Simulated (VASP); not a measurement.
# Which magnetic order does KCeS2 take?

Wanted: the lowest of several collinear orders of KCeS2. The start is a computed cell from the Materials Project.

Calculated with VASP 6.6.1; PBE, DFT+U (Ce f 6 eV), spin-polarised, from parallel moments; plane waves and PAW (K_sv, Ce, S), in the first sound run; inputs show where later runs differ.

## 1. The structure

Symmetry: R-3m, No. 166, trigonal system. The conventional cell has a = 4.236 Å, b = 4.236 Å, c = 21.975 Å, α = 90.00°, β = 90.00°, γ = 120.00°. K has 6 S at 3.25 Å nearest. Nearest to Ce lie 6 S at 2.88 Å. Nearest to S lie 3 Ce at 2.88 Å and 3 K at 3.25 Å. Farther neighbours and most contacts between anions are not listed.

Coordinates:

```
K Ce S
1.0
     2.11792    1.22278    7.32508
    -2.11792    1.22278    7.32508
     0.00000   -2.44556    7.32508
K Ce S
1 1 2
Direct
  0.50000 0.50000 0.50000
  0.00000 0.00000 0.00000
  0.26388 0.26388 0.26388
  0.73612 0.73612 0.73612
```

## 2. Magnetic order, 4 atoms

Each run starts from other signs of the moments at the same geometry and cutoff; gentle mixing helps it keep them. Any wave vector in a name is a fraction of the reciprocal vectors of the first cell as typed.

INCAR

```
SYSTEM = KCeS2
PREC = Accurate
ENCUT = 350
EDIFF = 1E-06
NELM = 150
ISMEAR = -1
SIGMA = 0.02
LREAL = .FALSE.
ALGO = Normal
GGA = PE
NBANDS = 24
ISPIN = 2
MAGMOM = 0 1 0 0
LDAU = .TRUE.
LDAUTYPE = 2
LDAUL = -1 3 -1
LDAUU = 0 6 0
LDAUJ = 0 0 0
LDAUPRINT = 1
LASPH = .TRUE.
LMAXMIX = 6
AMIX = 0.2
BMIX = 1E-04
AMIX_MAG = 0.8
BMIX_MAG = 1E-04
LORBIT = 11
LWAVE = .FALSE.
LCHARG = .TRUE.
KPAR = 4
```

POSCAR

```
KCeS2
1.0
    2.1179186841      1.2227809224      7.3250765712
   -2.1179186841      1.2227809224      7.3250765712
    0.0000000000     -2.4455618448      7.3250765712
K Ce S
1 1 2
Direct
    0.5000000000      0.5000000000      0.5000000000
    0.0000000000      0.0000000000      0.0000000000
    0.2638819200      0.2638819200      0.2638819200
    0.7361180800      0.7361180800      0.7361180800
```

KPOINTS

```
Automatic mesh
0
Gamma
6 6 6
0 0 0
```

The projector-augmented-wave data sets are K_sv, Ce and S (PBE family, release 64).

Command:

```bash
mpirun -np 4 vasp_std
```

What it wrote:

```text
[banner, memory and clock lines left out]
running    4 mpi-ranks, on    1 nodes
 distrk:  each k-point on    1 cores,    4 groups
 distr:  one band on    1 cores,    1 groups

 POSCAR found type information on POSCAR K CeS
 POSCAR found :  3 types and       4 ions
 LDA part: xc-table for (Slater+PW92), standard interpolation
 POSCAR, INCAR and KPOINTS ok, starting setup
 FFT: planning ... GRIDC
 FFT: planning ... GRID_SOFT
 FFT: planning ... GRID
 WAVECAR not read
 entering main loop
       N       E                     dE             d eps       ncg     rms          rms(c)
DAV:   1     0.283733032624E+03    0.28373E+03   -0.10693E+04  3072   0.101E+03
DAV:   2     0.158843324444E+02   -0.26785E+03   -0.25014E+03  3976   0.262E+02
DAV:   3    -0.195765864128E+02   -0.35461E+02   -0.34937E+02  4064   0.112E+02
DAV:   4    -0.218626922512E+02   -0.22861E+01   -0.22753E+01  5176   0.238E+01
DAV:   5    -0.219891309324E+02   -0.12644E+00   -0.12635E+00  4696   0.573E+00    0.113E+01
DAV:   6    -0.197515101055E+02    0.22376E+01   -0.77258E+00  4304   0.127E+01    0.744E+00
DAV:   7    -0.199034805826E+02   -0.15197E+00   -0.13983E+00  5216   0.542E+00    0.661E+00
DAV:   8    -0.208174191836E+02   -0.91394E+00   -0.55711E+00  4800   0.673E+00    0.558E+00
DAV:   9    -0.214542364656E+02   -0.63682E+00   -0.59345E-01  5152   0.564E+00    0.369E+00
DAV:  10    -0.215823842214E+02   -0.12815E+00   -0.43728E-01  5240   0.454E+00    0.207E+00
DAV:  11    -0.218940994670E+02   -0.31172E+00   -0.57333E-02  4912   0.257E+00    0.933E-01
DAV:  12    -0.219006985697E+02   -0.65991E-02   -0.29456E-02  4760   0.127E+00    0.447E-01
DAV:  13    -0.218988205033E+02    0.18781E-02   -0.13622E-02  4432   0.971E-01    0.171E-01
DAV:  14    -0.218996519291E+02   -0.83143E-03   -0.16105E-03  5176   0.250E-01    0.119E-01
DAV:  15    -0.219000425418E+02   -0.39061E-03   -0.38015E-04  5080   0.171E-01    0.775E-02
DAV:  16    -0.219006380354E+02   -0.59549E-03   -0.49519E-04  4976   0.191E-01    0.381E-02
DAV:  17    -0.219007930563E+02   -0.15502E-03   -0.21199E-04  5104   0.110E-01    0.286E-02
DAV:  18    -0.219008636291E+02   -0.70573E-04   -0.51442E-05  4904   0.520E-02    0.251E-02
DAV:  19    -0.219010345520E+02   -0.17092E-03   -0.39818E-04  4768   0.173E-01    0.205E-02
DAV:  20    -0.219010955171E+02   -0.60965E-04   -0.14527E-04  5080   0.887E-02    0.168E-02
DAV:  21    -0.219011525519E+02   -0.57035E-04   -0.18893E-04  4688   0.119E-01    0.116E-02
DAV:  22    -0.219011730895E+02   -0.20538E-04   -0.74208E-05  5064   0.653E-02    0.621E-03
DAV:  23    -0.219011787024E+02   -0.56129E-05   -0.12966E-05  4392   0.286E-02    0.244E-03
DAV:  24    -0.219011798229E+02   -0.11206E-05   -0.18412E-06  3512   0.946E-03    0.158E-03
DAV:  25    -0.219011799999E+02   -0.17695E-06   -0.16538E-07  3048   0.493E-03
   1 F= -.21901180E+02 E0= -.21901180E+02  d E =-.502955E-11  mag=     1.0000
```

The job ended after 2.1 min (4 MPI ranks of Intel Xeon Platinum 8488C (Sapphire Rapids), shared host; peak memory 1.9 GiB; 8.5 min of CPU time).

Lines that name or quote the potential files are left out of all logs, and their timing lines are given in words.

Parts of OUTCAR (step 2):

```text
ion  position               nearest neighbor table
   1  0.500  0.500  0.500-   3 3.25   3 3.25   4 3.25   4 3.25   3 3.25   4 3.25
   2  0.000  0.000  0.000-   4 2.88   4 2.88   3 2.88   3 2.88   4 2.88   3 2.88
   3  0.264  0.264  0.264-   2 2.88   2 2.88   2 2.88   1 3.25   1 3.25   1 3.25
   4  0.736  0.736  0.736-   2 2.88   2 2.88   2 2.88   1 3.25   1 3.25   1 3.25

  LATTYP: Found a trigonal (rhomboedric) cell.
 ALAT       =     7.7225332314
 COS(alpha) =     0.8495718940

 Subroutine GETGRP returns: Found 12 space group operations
 (whereof 12 operations were pure point group operations)

The static configuration has the point symmetry D_3d.

 Found     32 irreducible k-points:

   k-points           NKPTS =     32   k-points in BZ     NKDIM =     32   number of bands    NBANDS=     24

   dimension x,y,z NGX =    48 NGY =   48 NGZ =   48
   dimension x,y,z NGXF=    96 NGYF=   96 NGZF=   96

   ENCUT  =  350.0 eV  25.72 Ry    5.07 a.u.  11.78 11.78 11.78*2*pi/ulx,y,z

   NELECT =      33.0000    total number of electrons

 k-points in reciprocal lattice and weights: Automatic mesh
   0.00000000  0.00000000  0.00000000       0.005
   0.16666667  0.00000000  0.00000000       0.028
   0.33333333  0.00000000 -0.00000000       0.028
   0.50000000 -0.00000000 -0.00000000       0.014
   0.16666667  0.16666667  0.00000000       0.028
   0.33333333  0.16666667 -0.00000000       0.056
   0.50000000  0.16666667 -0.00000000       0.056
  -0.33333333  0.16666667  0.00000000       0.056
  -0.16666667  0.16666667  0.00000000       0.028
[...]
-0.33333333  0.50000000  0.33333333       0.028
   0.50000000  0.50000000  0.50000000       0.005

atom =   2  type =  2  l = 3

 onsite density matrix

spin component  1

  0.4306  0.0000  0.0000  0.4775 -0.0000  0.0000  0.0000
  0.0000  0.0119  0.0000 -0.0000  0.0030 -0.0000  0.0000
  0.0000  0.0000  0.0046  0.0000 -0.0000  0.0030 -0.0000
  0.4775 -0.0000  0.0000  0.5729 -0.0000  0.0000 -0.0000
 -0.0000  0.0030 -0.0000 -0.0000  0.0046  0.0000  0.0000
  0.0000 -0.0000  0.0030  0.0000  0.0000  0.0119  0.0000
  0.0000  0.0000 -0.0000 -0.0000  0.0000  0.0000  0.0046

spin component  2

  0.0095  0.0000  0.0000 -0.0077 -0.0000 -0.0000  0.0000
  0.0000  0.0101  0.0000 -0.0000  0.0024 -0.0000  0.0000
  0.0000  0.0000  0.0042 -0.0000 -0.0000  0.0024 -0.0000
 -0.0077 -0.0000 -0.0000  0.0064 -0.0000  0.0000 -0.0000
 -0.0000  0.0024 -0.0000 -0.0000  0.0042  0.0000  0.0000
 -0.0000 -0.0000  0.0024  0.0000  0.0000  0.0101  0.0000
  0.0000  0.0000 -0.0000 -0.0000  0.0000  0.0000  0.0043

 occupancies and eigenvectors

  o =  0.0001  v =  0.0000  0.0000  0.0000  0.0000  0.0000  0.0000  0.0000 -0.6340  0.0000  0.0000 -0.7733 -0.0000  0.0000  0.0000      0.0000  0.0000  0.0000  0.0000  0.0000  0.0000  0.0000  0.0000  0.0000  0.0000  0.0000  0.0000  0.0000  0.0000
  o =  0.0034  v =  0.0000  0.0000  0.0000  0.0000  0.0000  0.0000  0.0000  0.0000  0.3295 -0.0000  0.0000 -0.9441  0.0000  0.0000      0.0000  0.0000  0.0000  0.0000  0.0000  0.0000  0.0000  0.0000  0.0000  0.0000  0.0000  0.0000  0.0000  0.0000
  o =  0.0034  v =  0.0000  0.0000  0.0000  0.0000  0.0000  0.0000  0.0000 -0.0000  0.0000  0.9441  0.0000 -0.0000 -0.3295  0.0000      0.0000  0.0000  0.0000  0.0000  0.0000  0.0000  0.0000  0.0000  0.0000  0.0000  0.0000  0.0000  0.0000  0.0000
  o =  0.0036  v =  0.0000  0.3323 -0.0000 -0.0000 -0.9432  0.0000  0.0000  0.0000  0.0000  0.0000  0.0000  0.0000  0.0000  0.0000      0.0000  0.0000  0.0000  0.0000  0.0000  0.0000  0.0000  0.0000  0.0000  0.0000  0.0000  0.0000  0.0000  0.0000
  o =  0.0036  v = -0.0000  0.0000  0.9432  0.0000 -0.0000 -0.3323  0.0000  0.0000  0.0000  0.0000  0.0000  0.0000  0.0000  0.0000      0.0000  0.0000  0.0000  0.0000  0.0000  0.0000  0.0000  0.0000  0.0000  0.0000  0.0000  0.0000  0.0000  0.0000
  o =  0.0043  v =  0.0000  0.0000  0.0000  0.0000  0.0000  0.0000  0.0000  0.0000 -0.0000 -0.0000  0.0000  0.0000  0.0000  1.0000      0.0000  0.0000  0.0000  0.0000  0.0000  0.0000  0.0000  0.0000  0.0000  0.0000  0.0000  0.0000  0.0000  0.0000
  o =  0.0046  v = -0.0000  0.0000  0.0000  0.0000 -0.0000 -0.0000 -1.0000  0.0000  0.0000  0.0000  0.0000  0.0000  0.0000  0.0000      0.0000  0.0000  0.0000  0.0000  0.0000  0.0000  0.0000  0.0000  0.0000  0.0000  0.0000  0.0000  0.0000  0.0000
  o =  0.0109  v =  0.0000  0.0000  0.0000  0.0000  0.0000  0.0000  0.0000 -0.0000  0.9441 -0.0000  0.0000  0.3295 -0.0000  0.0000      0.0000  0.0000  0.0000  0.0000  0.0000  0.0000  0.0000  0.0000  0.0000  0.0000  0.0000  0.0000  0.0000  0.0000
  o =  0.0109  v =  0.0000  0.0000  0.0000  0.0000  0.0000  0.0000  0.0000  0.0000  0.0000  0.3295 -0.0000  0.0000  0.9441  0.0000      0.0000  0.0000  0.0000  0.0000  0.0000  0.0000  0.0000  0.0000  0.0000  0.0000  0.0000  0.0000  0.0000  0.0000
  o =  0.0130  v =  0.0000  0.9432  0.0000 -0.0000  0.3323  0.0001  0.0000  0.0000  0.0000  0.0000  0.0000  0.0000  0.0000  0.0000      0.0000  0.0000  0.0000  0.0000  0.0000  0.0000  0.0000  0.0000  0.0000  0.0000  0.0000  0.0000  0.0000  0.0000
  o =  0.0130  v = -0.0000  0.0001 -0.3323  0.0000  0.0000 -0.9432  0.0000  0.0000  0.0000  0.0000  0.0000  0.0000  0.0000  0.0000      0.0000  0.0000  0.0000  0.0000  0.0000  0.0000  0.0000  0.0000  0.0000  0.0000  0.0000  0.0000  0.0000  0.0000
  o =  0.0158  v =  0.0000  0.0000  0.0000  0.0000  0.0000  0.0000  0.0000 -0.7733 -0.0000  0.0000  0.6340 -0.0000  0.0000  0.0000      0.0000  0.0000  0.0000  0.0000  0.0000  0.0000  0.0000  0.0000  0.0000  0.0000  0.0000  0.0000  0.0000  0.0000
  o =  0.0190  v = -0.7574 -0.0000  0.0000  0.6530 -0.0000  0.0000  0.0000  0.0000  0.0000  0.0000  0.0000  0.0000  0.0000  0.0000      0.0000  0.0000  0.0000  0.0000  0.0000  0.0000  0.0000  0.0000  0.0000  0.0000  0.0000  0.0000  0.0000  0.0000
  o =  0.9845  v = -0.6530  0.0000 -0.0000 -0.7574  0.0000 -0.0000 -0.0000  0.0000  0.0000  0.0000  0.0000  0.0000  0.0000  0.0000      0.0000  0.0000  0.0000  0.0000  0.0000  0.0000  0.0000  0.0000  0.0000  0.0000  0.0000  0.0000  0.0000  0.0000

 average (electrostatic) potential at core
       1 -33.7041       2 -79.9819       3 -87.0619       4 -87.0619

 E-fermi :   2.6931

 spin component 1
 k-point     1 :       0.0000    0.0000    0.0000
  band No.  band energies     occupation
    ...
     13       0.7150      1.00000
     14       0.9872      1.00000
     15       2.0589      1.00000
     16       2.2478      1.00000
     17       2.2478      1.00000
     18       5.7480      0.00000
     19       5.7480      0.00000
     20       6.2389      0.00000
     21       6.2647      0.00000
     22       7.2942      0.00000
    ...

 k-point     2 :       0.1667    0.0000    0.0000
  band No.  band energies     occupation
    ...
     13       0.8292      1.00000
     14       1.0224      1.00000
     15       1.5226      1.00000
     16       2.0553      1.00000
     17       2.1210      1.00000
     18       5.5710      0.00000
     19       6.1377      0.00000
     20       6.3937      0.00000
     21       6.8114      0.00000
     22       7.0362      0.00000
    ...

 k-point     3 :       0.3333    0.0000   -0.0000
  band No.  band energies     occupation
    ...
     13       0.9691      1.00000
     14       1.0213      1.00000
     15       1.1553      1.00000
     16       1.8559      1.00000
     17       1.8894      1.00000
     18       5.2518      0.00000
     19       6.6148      0.00000
     20       6.7805      0.00000
     21       6.8132      0.00000
     22       7.2666      0.00000
    ...

 k-point     4 :       0.5000   -0.0000   -0.0000
  band No.  band energies     occupation
    ...
     13       1.0174      1.00000
     14       1.0573      1.00000
     15       1.1002      1.00000
     16       1.6028      1.00000
     17       1.8494      1.00000
     18       5.1075      0.00000
     19       6.8027      0.00000
     20       6.8966      0.00000
     21       7.1027      0.00000
     22       7.3224      0.00000
    ...

 k-point     5 :       0.1667    0.1667    0.0000
  band No.  band energies     occupation
    ...
     13       0.8497      1.00000
     14       1.0232      1.00000
     15       1.4963      1.00000
     16       2.0180      1.00000
     17       2.0926      1.00000
     18       5.5820      0.00000
     19       6.1126      0.00000
     20       6.3523      0.00000
     21       6.9785      0.00000
     22       7.0055      0.00000
    ...

 k-point     6 :       0.3333    0.1667   -0.0000
  band No.  band energies     occupation
    ...
     13       0.7873      1.00000
     14       1.0513      1.00000
     15       1.3069      1.00000
     16       1.6070      1.00000
     17       2.0516      1.00000
     18       5.7272      0.00000
     19       5.8829      0.00000
     20       6.7966      0.00000
     21       6.9123      0.00000
     22       7.2229      0.00000
    ...

  Total        0.9543766      0.9543766      0.8429464      0.0000000     -0.0000000     -0.0000000
  in kB       13.4341129     13.4341129     11.8655856      0.0000000     -0.0000000     -0.0000000
  external PRESSURE =      12.9112705 kB  Pullay stress =       0.0000000 kB

  energy-cutoff  :      350.00
  volume of cell :      113.82
      direct lattice vectors                 reciprocal lattice vectors
     2.117918684  1.222780922  7.325076571     0.236080830  0.136301331  0.045505781
    -2.117918684  1.222780922  7.325076571    -0.236080830  0.136301331  0.045505781
     0.000000000 -2.445561845  7.325076571     0.000000000 -0.272602661  0.045505781

 POSITION                                       TOTAL-FORCE (eV/Angst)
 -----------------------------------------------------------------------------------
      0.00000      0.00000     10.98761         0.000000      0.000000      0.000000
      0.00000      0.00000      0.00000        -0.000000     -0.000000      0.000000
      0.00000      0.00000      5.79887        -0.000000      0.000000     -0.167008
      0.00000      0.00000     16.17636        -0.000000     -0.000000      0.167008
 -----------------------------------------------------------------------------------
    total drift:                               -0.000000     -0.000000     -0.000000

  FREE ENERGIE OF THE ION-ELECTRON SYSTEM (eV)
  ---------------------------------------------------
  free  energy   TOTEN  =       -21.9011799999 eV

  energy  without entropy=      -21.9011799999  energy(sigma->0) =      -21.90118000

 total charge
# of ion       s       p       d       f       tot
--------------------------------------------------
    1        1.959   5.580   0.031   0.000   7.570
    2        2.014   5.753   0.645   1.086   9.498
    3        1.324   2.445   0.000   0.000   3.769
    4        1.324   2.445   0.000   0.000   3.769
--------------------------------------------------
tot          6.621  16.224   0.676   1.086  24.606

 magnetization (x)
# of ion       s       p       d       f       tot
--------------------------------------------------
    1       -0.000  -0.000  -0.000   0.000  -0.000
    2       -0.004  -0.007   0.009   0.991   0.990
    3       -0.001  -0.008   0.000   0.000  -0.009
    4       -0.001  -0.008   0.000   0.000  -0.009
--------------------------------------------------
tot         -0.005  -0.024   0.009   0.991   0.971

[... 6 further parts left out ...]
```

The cell holds one magnetic atom, so no antiferromagnetic order fits into it. The gap is read on the k-mesh alone, so it is an upper bound where the band edges lie off the mesh. DFT+U on an f shell has many metastable occupations, and no search among them was made.

This step gave:

- electronic cycles: 25
- electrons: 33
- free energy (TOTEN): -21.90 eV
- Fermi energy: 2.693 eV
- moment of the cell, from the last line of the log: 1 μB
- metallic: no
- gap on the k-mesh: 2.389 eV
- least direct gap on the k-mesh: 2.716 eV

Spin moment in the PAW sphere by atom:

```
atom  spin moment in the PAW sphere (μB)
  K1                               0.000
 Ce2                               0.990
  S3                              -0.009
  S4                              -0.009
```

Force by atom:

```csv
atom,x (eV/Å),y (eV/Å),z (eV/Å),size
K1,0.000,0.000,0.000,0.000
Ce2,0.000,0.000,0.000,0.000
S3,0.000,0.000,-0.167,0.167
S4,0.000,0.000,0.167,0.167
```

Spin density in the ac plane of the conventional cell at fractional y = 0.000, with atoms of K and Ce and S within 0.2 Å of it.

Values in units of 1e-1 e/Å³, 24 rows by 14 columns, each cell a mean:
```
6.6 2.8 0.6 0.1 0.0 0.0 0.0 0.0 0.0 0.0 0.0 0.2 1.3 4.7
0.3 0.1 0.0 0.0 0.0 0.0 0.0 0.0 0.0 0.0 0.0 0.0 0.0 0.2
0.0 0.0 0.0 0.0 0.0 0.0 0.0 0.0 0.0 0.0 0.0 0.0 0.0 0.0
0.0 0.0 0.0 0.0 0.0 0.0 0.0 0.0 0.0 0.0 0.0 0.0 0.0 0.0
0.0 0.0 0.0 0.0 0.0 0.0 0.0 0.0 0.0 0.0 0.0 0.0 0.0 0.0
0.0 0.0 0.0 0.0 0.0 0.0 0.0 0.0 0.0 0.0 0.0 0.0 0.0 0.0
0.0 0.0 0.0 0.0 0.0 0.0 0.0 0.0 0.0 0.0 0.0 0.0 0.0 0.0
0.0 0.0 0.0 0.0 0.0 0.0 0.1 0.2 0.1 0.0 0.0 0.0 0.0 0.0
0.0 0.0 0.0 0.0 0.0 0.0 0.0 0.0 0.0 0.0 0.0 0.0 0.0 0.0
0.0 0.0 0.0 0.0 0.0 0.0 0.0 0.0 0.0 0.0 0.0 0.0 0.0 0.0
0.0 0.0 0.0 0.0 0.0 0.0 0.0 0.0 0.0 0.0 0.0 0.0 0.0 0.0
0.0 0.0 0.0 0.0 0.0 0.0 0.0 0.0 0.0 0.0 0.0 0.0 0.0 0.0
0.0 0.0 0.0 0.0 0.0 0.0 0.0 0.0 0.0 0.0 0.0 0.0 0.0 0.0
0.0 0.0 0.0 0.0 0.0 0.0 0.0 0.0 0.0 0.0 0.0 0.0 0.0 0.0
0.0 0.0 0.0 0.0 0.0 0.0 0.0 0.0 0.0 0.0 0.0 0.0 0.0 0.0
0.0 0.0 0.0 0.0 0.0 0.0 0.0 0.0 0.0 0.0 0.0 0.0 0.0 0.0
0.0 0.0 0.0 0.0 0.0 0.0 0.1 0.2 0.1 0.0 0.0 0.0 0.0 0.0
0.0 0.0 0.0 0.0 0.0 0.0 0.0 0.0 0.0 0.0 0.0 0.0 0.0 0.0
0.0 0.0 0.0 0.0 0.0 0.0 0.0 0.0 0.0 0.0 0.0 0.0 0.0 0.0
0.0 0.0 0.0 0.0 0.0 0.0 0.0 0.0 0.0 0.0 0.0 0.0 0.0 0.0
0.0 0.0 0.0 0.0 0.0 0.0 0.0 0.0 0.0 0.0 0.0 0.0 0.0 0.0
0.0 0.0 0.0 0.0 0.0 0.0 0.0 0.0 0.0 0.0 0.0 0.0 0.0 0.0
0.7 0.2 0.0 0.0 0.0 0.0 0.0 0.0 0.0 0.0 0.0 0.0 0.1 0.4
8.3 4.1 1.0 0.1 0.0 0.0 0.0 0.0 0.0 0.0 0.0 0.3 2.1 6.2
```
Columns run along a (4.2 Å), rows up along c (22.0 Å), edges of the conventional cell, whose origin can differ from the input's. Atoms in or near the plane, at fractional coordinates: K at (0.00, 0.50), Ce at (0.00, 0.00), S at (0.00, 0.26), S at (0.00, 0.74).

Valence density in the ac plane of the conventional cell at fractional y = 0.000, with atoms of K and Ce and S within 0.2 Å of it. It is the smooth field of the valence electrons, not physical close to the nuclei.

Values in e/Å³, 24 rows by 14 columns, each cell a mean:
```
1.7 1.7 1.2 0.5 0.2 0.1 0.1 0.1 0.1 0.1 0.3 0.8 1.5 1.8
0.2 0.2 0.1 0.1 0.1 0.2 0.2 0.2 0.2 0.2 0.1 0.1 0.1 0.2
0.0 0.0 0.0 0.0 0.1 0.1 0.1 0.1 0.1 0.1 0.1 0.0 0.0 0.0
0.0 0.0 0.0 0.0 0.0 0.1 0.1 0.1 0.1 0.1 0.0 0.0 0.0 0.0
0.1 0.1 0.1 0.1 0.0 0.1 0.1 0.1 0.1 0.0 0.0 0.1 0.1 0.1
0.8 0.8 0.6 0.3 0.1 0.1 0.0 0.0 0.0 0.1 0.2 0.4 0.7 0.8
0.5 1.0 0.9 0.5 0.2 0.1 0.1 0.1 0.1 0.2 0.3 0.7 1.0 0.7
0.4 0.4 0.3 0.2 0.1 0.2 0.2 0.2 0.2 0.1 0.2 0.2 0.3 0.4
0.0 0.0 0.1 0.1 0.1 0.2 0.3 0.3 0.2 0.2 0.1 0.1 0.0 0.0
0.0 0.0 0.0 0.1 0.1 0.2 0.3 0.3 0.2 0.2 0.1 0.1 0.0 0.0
0.2 0.2 0.1 0.1 0.1 0.1 0.1 0.1 0.1 0.1 0.1 0.1 0.1 0.2
3.4 2.6 1.3 0.4 0.1 0.0 0.0 0.0 0.0 0.0 0.2 0.7 1.9 3.1
2.7 2.0 1.0 0.3 0.1 0.0 0.0 0.0 0.0 0.0 0.1 0.5 1.4 2.4
0.1 0.1 0.1 0.1 0.1 0.1 0.1 0.2 0.1 0.1 0.1 0.1 0.1 0.1
0.0 0.0 0.0 0.1 0.1 0.2 0.3 0.3 0.2 0.2 0.1 0.1 0.0 0.0
0.1 0.1 0.1 0.1 0.1 0.2 0.3 0.3 0.2 0.2 0.1 0.1 0.1 0.1
0.6 0.5 0.4 0.2 0.2 0.1 0.2 0.2 0.2 0.1 0.2 0.3 0.5 0.6
0.4 0.9 1.0 0.5 0.2 0.1 0.1 0.0 0.1 0.2 0.3 0.7 1.1 0.7
0.7 0.6 0.4 0.2 0.1 0.1 0.0 0.0 0.0 0.1 0.2 0.3 0.6 0.7
0.1 0.1 0.0 0.0 0.0 0.1 0.1 0.1 0.1 0.0 0.0 0.0 0.1 0.1
0.0 0.0 0.0 0.0 0.0 0.1 0.1 0.1 0.1 0.0 0.0 0.0 0.0 0.0
0.0 0.0 0.0 0.1 0.1 0.1 0.1 0.2 0.1 0.1 0.1 0.0 0.0 0.0
0.4 0.3 0.2 0.1 0.1 0.2 0.2 0.2 0.2 0.2 0.1 0.2 0.2 0.4
1.5 1.9 1.5 0.6 0.2 0.1 0.1 0.1 0.1 0.1 0.4 1.0 1.8 1.7
```
Columns run along a (4.2 Å), rows up along c (22.0 Å), edges of the conventional cell, whose origin can differ from the input's. Atoms in or near the plane, at fractional coordinates: K at (0.00, 0.50), Ce at (0.00, 0.00), S at (0.00, 0.26), S at (0.00, 0.74).

The largest moment at the end is 0.99 μB, and the moments of the cell sum to 1.00 μB.

[end of part 1 of 3]

[Lines on the potential files, build, host, timing and source positions are cut from VASP's logs without a mark.]

[Logs are printed without paths, hosts, clocks, repeated set-up lines and the standing remarks that a program may print on its own settings, such as how far it seeks lower states.]

[Hosts, paths, dates, database ids (printed as entryN), source tags and the programs' standing remarks are cut or masked in the printed files.]

[Runs that stopped without an error message from VASP are left out.]

[In band tables of VASP the shares of atoms and orbitals are scaled to a sum of 1 inside the atoms' spheres.]
